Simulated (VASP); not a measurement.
Wanted: an ASE script for a VASP 6.6.1 run.

```
Task                   : single point
Functional             : LDA
Potentials or basis    : VASP PAW LDA potentials, release 64 (Y_sv, C)
Cutoff                 : 520 eV
k mesh                 : 9 × 9 × 9
Occupations            : gaussian, width 0.1 eV
Spin                   : no spin polarisation
Further INCAR settings : ALGO = Fast; EDIFF = 1.00e-06
```

The structure of Y2C lies in Y2C.cif:

```cif
data_Y2C
_cell_length_a 3.62483000
_cell_length_b 3.62483000
_cell_length_c 17.96400000
_cell_angle_alpha 90.00000000
_cell_angle_beta 90.00000000
_cell_angle_gamma 120.00000000
_space_group_name_H-M_alt 'R-3m'
_space_group_name_Hall '-R 3 2"'
_space_group_IT_number 166
loop_
_space_group_symop_operation_xyz
'x,y,z'
'-x,-y,-z'
'-y,x-y,z'
'y,-x+y,-z'
'-x+y,-x,z'
'x-y,x,-z'
'y,x,-z'
'-y,-x,z'
'x-y,-y,-z'
'-x+y,y,z'
'-x,-x+y,-z'
'x,x-y,z'
'x+2/3,y+1/3,z+1/3'
'-x+2/3,-y+1/3,-z+1/3'
'-y+2/3,x-y+1/3,z+1/3'
'y+2/3,-x+y+1/3,-z+1/3'
'-x+y+2/3,-x+1/3,z+1/3'
'x-y+2/3,x+1/3,-z+1/3'
'y+2/3,x+1/3,-z+1/3'
'-y+2/3,-x+1/3,z+1/3'
'x-y+2/3,-y+1/3,-z+1/3'
'-x+y+2/3,y+1/3,z+1/3'
'-x+2/3,-x+y+1/3,-z+1/3'
'x+2/3,x-y+1/3,z+1/3'
'x+1/3,y+2/3,z+2/3'
'-x+1/3,-y+2/3,-z+2/3'
'-y+1/3,x-y+2/3,z+2/3'
'y+1/3,-x+y+2/3,-z+2/3'
'-x+y+1/3,-x+2/3,z+2/3'
'x-y+1/3,x+2/3,-z+2/3'
'y+1/3,x+2/3,-z+2/3'
'-y+1/3,-x+2/3,z+2/3'
'x-y+1/3,-y+2/3,-z+2/3'
'-x+y+1/3,y+2/3,z+2/3'
'-x+1/3,-x+y+2/3,-z+2/3'
'x+1/3,x-y+2/3,z+2/3'
loop_
_atom_site_label
_atom_site_type_symbol
_atom_site_symmetry_multiplicity
_atom_site_Wyckoff_symbol
_atom_site_fract_x
_atom_site_fract_y
_atom_site_fract_z
_atom_site_occupancy
Y1 Y 6 c 0.0000000000 0.0000000000 0.7420700000 1
C1 C 3 a 0.0000000000 0.0000000000 0.0000000000 1
```

One way to write it, as run:

run.py

```python
from ase.calculators.vasp import Vasp
from ase.dft.bandgap import bandgap
from ase.io import read

atoms = read('Y2C.cif', primitive_cell=True, subtrans_included=False)
calc = Vasp(
    directory='calc',
    xc='lda',
    pp='LDA',
    setups='materialsproject',
    prec='Accurate',
    encut=520,
    ediff=1e-06,
    ismear=0,
    sigma=0.1,
    lreal=False,
    lasph=True,
    nelm=80,
    algo='Fast',
    isif=2,
    lwave=False,
    lcharg=False,
    kpts=[9, 9, 9],
    gamma=True,
)
atoms.calc = calc

print('energy (eV):', atoms.get_potential_energy())
print('free energy (eV):', atoms.get_potential_energy(force_consistent=True))
print('forces (eV/A):')
print(atoms.get_forces())
print('stress (eV/A^3, Voigt):', atoms.get_stress())
print('Fermi level (eV):', calc.get_fermi_level())
gap, top, bottom = bandgap(calc)
print('band gap (eV):', gap, 'from (spin, k, band)', top, 'to', bottom)
```

Potentials or basis: VASP PAW LDA potentials, release 64 (Y_sv, C).

Run with:

```bash
$ python run.py
```

Results of the run:

- Pressure: -5.2 GPa
- Largest force: 0.704 eV/Å
- Band gap on the k mesh: none (metal or under the smearing width)

It took 7.3 min on 1 thread of Intel(R) Xeon(R) Platinum 8259CL CPU @ 2.50GHz (Skylake/Cascade Lake), with other jobs on the host, peak memory 0.33 GiB.
